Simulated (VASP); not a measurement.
# TePd (P6_3/mmc) in VASP: single point with r2SCAN

Aim: the single point of TePd with r2SCAN.

Everything below comes from runs of VASP 6.6.1. Logs are shortened: lines on timing, memory, paths and dates and some standing lists are left out, and cuts for length are marked.

**1. The cell of the first run**

It takes space group P6_3/mmc (No. 194, hexagonal). The conventional cell has a = 4.152 Å, b = 4.152 Å, c = 5.672 Å, α = 90.00°, β = 90.00°, γ = 120.00°. Te (site symmetry -6m2) has 6 Pd at 2.79 Å and 6 Te at 3.71 Å within 3.8 Å. Pd (site symmetry -3m) has 6 Te at 2.79 Å and 2 Pd at 2.84 Å within 3.7 Å.

**2. Single point, r2SCAN**

POSCAR

```
TePd
1.0
    4.1521000000      0.0000000000      0.0000000000
   -2.0760500000      3.5958240000      0.0000000000
    0.0000000000      0.0000000000      5.6719000000
Te Pd
2 2
Direct
    0.3333333333      0.6666666667      0.2500000000
    0.6666666667      0.3333333333      0.7500000000
    0.0000000000      0.0000000000      0.0000000000
    0.0000000000      0.0000000000      0.5000000000
```

INCAR.step1

```
SYSTEM = TePd
ALGO     = Normal         ! electronic algorithm
EDIFF    = 1E-5           ! SCF threshold, eV
ENCUT    = 550            ! plane-wave cutoff, eV
GGA      = PE             ! functional
GGA_COMPAT= .FALSE.      
ISMEAR   = 0              ! smearing method
LASPH    = .TRUE.         ! aspherical terms in the spheres
LCHARG   = .FALSE.        ! write CHGCAR
LREAL    = .FALSE.        ! projectors in reciprocal space
LWAVE    = .TRUE.         ! write WAVECAR
NBANDS   = 24             ! bands
NELM     = 120            ! most SCF steps
PREC     = Accurate       ! precision mode
SIGMA    = 0.1            ! smearing width, eV
```

INCAR.step2

```
SYSTEM = TePd
ALGO     = Normal         ! electronic algorithm
EDIFF    = 1E-6           ! SCF threshold, eV
ENCUT    = 550            ! plane-wave cutoff, eV
GGA_COMPAT= .FALSE.      
ISIF     = 2              ! what is computed and relaxed
ISMEAR   = 0              ! smearing method
ISTART   = 1            
LASPH    = .TRUE.         ! aspherical terms in the spheres
LCHARG   = .TRUE.         ! write CHGCAR
LELF     = .TRUE.         ! ELF
LMIXTAU  = .TRUE.       
LREAL    = .FALSE.        ! projectors in reciprocal space
LVHAR    = .TRUE.       
LWAVE    = .FALSE.        ! write WAVECAR
METAGGA  = R2SCAN         ! meta-GGA
NBANDS   = 24             ! bands
NELM     = 120            ! most SCF steps
PREC     = Accurate       ! precision mode
SIGMA    = 0.1            ! smearing width, eV
```

KPOINTS

```
k-points
0
G
  9 9 6
  0 0 0
```

Potentials or basis: VASP PAW PBE potentials, release 64 (Te, Pd).

The run is started by

```
$ cat potpaw_PBE.64/Te/POTCAR potpaw_PBE.64/Pd/POTCAR > POTCAR
$ cp INCAR.step1 INCAR
$ mpirun -np 1 vasp_std > vasp.out
$ cp INCAR.step2 INCAR
$ mpirun -np 1 vasp_std > vasp.out
```

OUTCAR:

```text
SYSTEM = TePd
   EDIFF = 1E-6
   ENCUT = 550
   ISIF = 2
   ISMEAR = 0
   ISTART = 1
   LASPH = .TRUE.
   LREAL = .FALSE.
   METAGGA = R2SCAN
   NELM = 120
   PREC = Accurate

 ion  position               nearest neighbor table
   1  0.333  0.667  0.250-   3 2.79   4 2.79   3 2.79   4 2.79   3 2.79   4 2.79
   2  0.667  0.333  0.750-   3 2.79   4 2.79   3 2.79   4 2.79   3 2.79   4 2.79
   3  0.000  0.000  0.000-   1 2.79   2 2.79   2 2.79   1 2.79   2 2.79   1 2.79   4 2.84   4 2.84

   4  0.000  0.000  0.500-   1 2.79   2 2.79   2 2.79   1 2.79   2 2.79   1 2.79   3 2.84   3 2.84

  LATTYP: Found a hexagonal cell.
 ALAT       =     4.1521000000
 C/A-ratio  =     1.3660316466

  Lattice vectors:

 A1 = (   4.1521000000,   0.0000000000,   0.0000000000)
 A2 = (  -2.0760500000,   3.5958240000,   0.0000000000)
 A3 = (   0.0000000000,   0.0000000000,   5.6719000000)

Analysis of symmetry for initial positions (statically):
=====================================================================
 Subroutine PRICEL returns:
 Original cell was already a primitive cell.

 Routine SETGRP: Setting up the symmetry group for a
 hexagonal supercell.

 Subroutine GETGRP returns: Found 24 space group operations
 (whereof 12 operations were pure point group operations)
 out of a pool of 24 trial point group operations.

The static configuration has the point symmetry D_3d.
 The point group associated with its full space group is D_6h.

Analysis of symmetry for dynamics (positions and initial velocities):
=====================================================================
 Subroutine PRICEL returns:
 Original cell was already a primitive cell.

 Routine SETGRP: Setting up the symmetry group for a
 hexagonal supercell.

 Subroutine GETGRP returns: Found 24 space group operations
 (whereof 12 operations were pure point group operations)
 out of a pool of 24 trial point group operations.

The dynamic configuration has the point symmetry D_3d.
 The point group associated with its full space group is D_6h.

 Subroutine INISYM returns: Found 24 space group operations
 (whereof 12 operations are pure point group operations),
 and found     1 'primitive' translations

----------------------------------------------------------------------------------------

[... 94 lines left out ...]
   ENCUT  =  550.0 eV  40.42 Ry    6.36 a.u.   7.94  7.94 10.85*2*pi/ulx,y,z
   NELM   =    120;   NELMIN=  2; NELMDL=  0     # of ELM steps
   EDIFF  = 0.1E-05   stopping-criterion for ELM
   LREAL  =      F    real-space projection
   EDIFFG = 0.1E-04   stopping-criterion for IOM
   NSW    =      0    number of steps for IOM
   IBRION =     -1    ionic relax: 0-MD 1-quasi-New 2-CG
   NFREE  =      0    steps in history (QN), initial steepest desc. (CG)
   ISIF   =      2    stress and relaxation
   ISYM   =      2    0-nonsym 1-usesym 2-fastsym
   POTIM  = 0.5000    time-step for ionic-motion
   TEBEG  =    0.0;   TEEND  =   0.0 temperature during run
   PSTRESS=    0.0 pullay stress
   NELECT =      32.0000    total number of electrons
   NUPDOWN=      -1.0000    fix difference up-down
   EMIN   =  10.00;   EMAX   =-10.00  energy-range for DOS
   EFERMI =   0.00;   METHOD = LEGACY
   ISMEAR =     0;   SIGMA  =   0.10  broadening in eV -4-tet -1-fermi 0-gaus
   EFERMI_NEDOS =   21; number of points for ismear=-14 and -15
   IALGO  =     38    algorithm
   IMIX   =      4    mixing-type and parameters
     AMIX     =   0.40;   BMIX     =  1.00
     AMIX_MAG =   1.60;   BMIX_MAG =  1.00
  volume/ion in A,a.u.               =      21.17       142.87
  Fermi-wavevector in a.u.,A,eV,Ry     =   1.183568  2.236619 19.059494  1.400833
  Thomas-Fermi vector in A             =   2.319800
   LORBIT       =      0    0 simple, 1 ext, 2 COOP (PROOUT), +10 PAW based schemes
   METAGGA = R2SCAN    functional components
   LHFCALC =     F    Hartree Fock is set to
   AEXX    =    0.0000 exact exchange contribution
   IVDW    =     0    specifies the selected vdW correction
   LEPSILON=     F    determine dielectric tensor
   LRPA    =     F    only Hartree local field effects (RPA)
 non-spin polarized calculation
 Gauss-broadening in eV      SIGMA  =   0.10
  energy-cutoff  :      550.00
  volume of cell :       84.68
 maximum number of plane-waves:      2514
 NGX is ok and might be reduce to    32
   NGX = 15   NGY = 15   NGZ = 21

 number of electron      31.9999997 magnetization

 Free energy of the ion-electron system (eV)
  ---------------------------------------------------
  ext. energy  EPLUGINS =         0.00000000
  ---------------------------------------------------
  free energy    TOTEN  =       -98.15176196 eV

  energy without entropy =      -98.14000518  energy(sigma->0) =      -98.14588357

 E-fermi :   9.1322     XC(G=0): -11.7882

 val. band max:        9.1242905372   @ k =   0.3333   0.0000   0.5000
 cond. band min:       9.1328865182   @ k =   0.2222   0.1111   0.3333
 fundamental gap:      0.0085959809
 Fermi energy:         9.1322048554

 k-point     1 :       0.0000    0.0000    0.0000
  band No.  band energies     occupation
      1      -4.8932      2.00000
      2      -2.3836      2.00000
      3       2.3104      2.00000
      4       3.4102      2.00000
      5       3.4102      2.00000
      6       4.4847      2.00000
[... 637 lines left out ...]
     23      17.3102      0.00000
     24      18.0123      0.00000

 [... further k-points ...]

------------------------ aborting loop because EDIFF is reached ----------------------------------------

  FORCE on cell =-STRESS in cart. coord.  units (eV):
  Direction    XX          YY          ZZ          XY          YZ          ZX
  --------------------------------------------------------------------------------------
  -------------------------------------------------------------------------------------
  Total        1.5223922      1.5223921      1.5925314      0.0000000      0.0000000      0.0000000
  in kB       28.8033056     28.8033043     30.1303227      0.0000000      0.0000000      0.0000000
  external PRESSURE =      29.2456442 kB  Pullay stress =       0.0000000 kB

 VOLUME and BASIS-vectors are now :
 -----------------------------------------------------------------------------
  energy-cutoff  :      550.00
  volume of cell :       84.68
      direct lattice vectors                 reciprocal lattice vectors
     4.152100000  0.000000000  0.000000000     0.240841984  0.139050187  0.000000000
    -2.076050000  3.595824000  0.000000000     0.000000000  0.278100374  0.000000000
     0.000000000  0.000000000  5.671900000     0.000000000  0.000000000  0.176307763

 POSITION                                       TOTAL-FORCE (eV/Angst)
 -----------------------------------------------------------------------------------
     -0.00000      2.39722      1.41797        -0.000000     -0.000000      0.000000
      2.07605      1.19861      4.25392         0.000000      0.000000      0.000000
      0.00000      0.00000      0.00000        -0.000000     -0.000000      0.000000
      0.00000      0.00000      2.83595        -0.000000     -0.000000      0.000000
 -----------------------------------------------------------------------------------
    total drift:                               -0.000000      0.000000      0.000000

  FREE ENERGIE OF THE ION-ELECTRON SYSTEM (eV)
  ---------------------------------------------------
  free  energy   TOTEN  =       -98.1517619572 eV

  energy  without entropy=      -98.1400051800  energy(sigma->0) =      -98.14588357
```

OUTCAR.step1:

```text
SYSTEM = TePd
   EDIFF = 1E-5
   ENCUT = 550
   GGA = PE
   ISMEAR = 0
   LASPH = .TRUE.
   LREAL = .FALSE.
   NELM = 120
[... 879 lines left out ...]
      2.07605      1.19861      4.25392        -0.000000      0.000000      0.000000
      0.00000      0.00000      0.00000        -0.000000      0.000000      0.000000
      0.00000      0.00000      2.83595        -0.000000      0.000000      0.000000
 -----------------------------------------------------------------------------------
    total drift:                               -0.000000      0.000000      0.000000

  FREE ENERGIE OF THE ION-ELECTRON SYSTEM (eV)
  ---------------------------------------------------
  free  energy   TOTEN  =       -18.1017023948 eV

  energy  without entropy=      -18.0891437895  energy(sigma->0) =      -18.09542309
```

Wall time 5.4 min (1 thread of Intel Xeon 8481C, shared host); peak memory 0.29 GiB.

What came out:

```yaml
Free_energy: -98.1518 eV
Pressure: 2.9 GPa
Band_gap_on_the_k_mesh: zero (bands 16 and 17 overlap by 1.27 eV)
```

Stress tensor (GPa, compression positive):
```
2.88 0.00 0.00
0.00 2.88 0.00
0.00 0.00 3.01
```

Caveat: the PAW data sets were made with another functional, which shifts forces and pressure a little; spin-orbit coupling is left out, which moves the levels of the heavy elements.
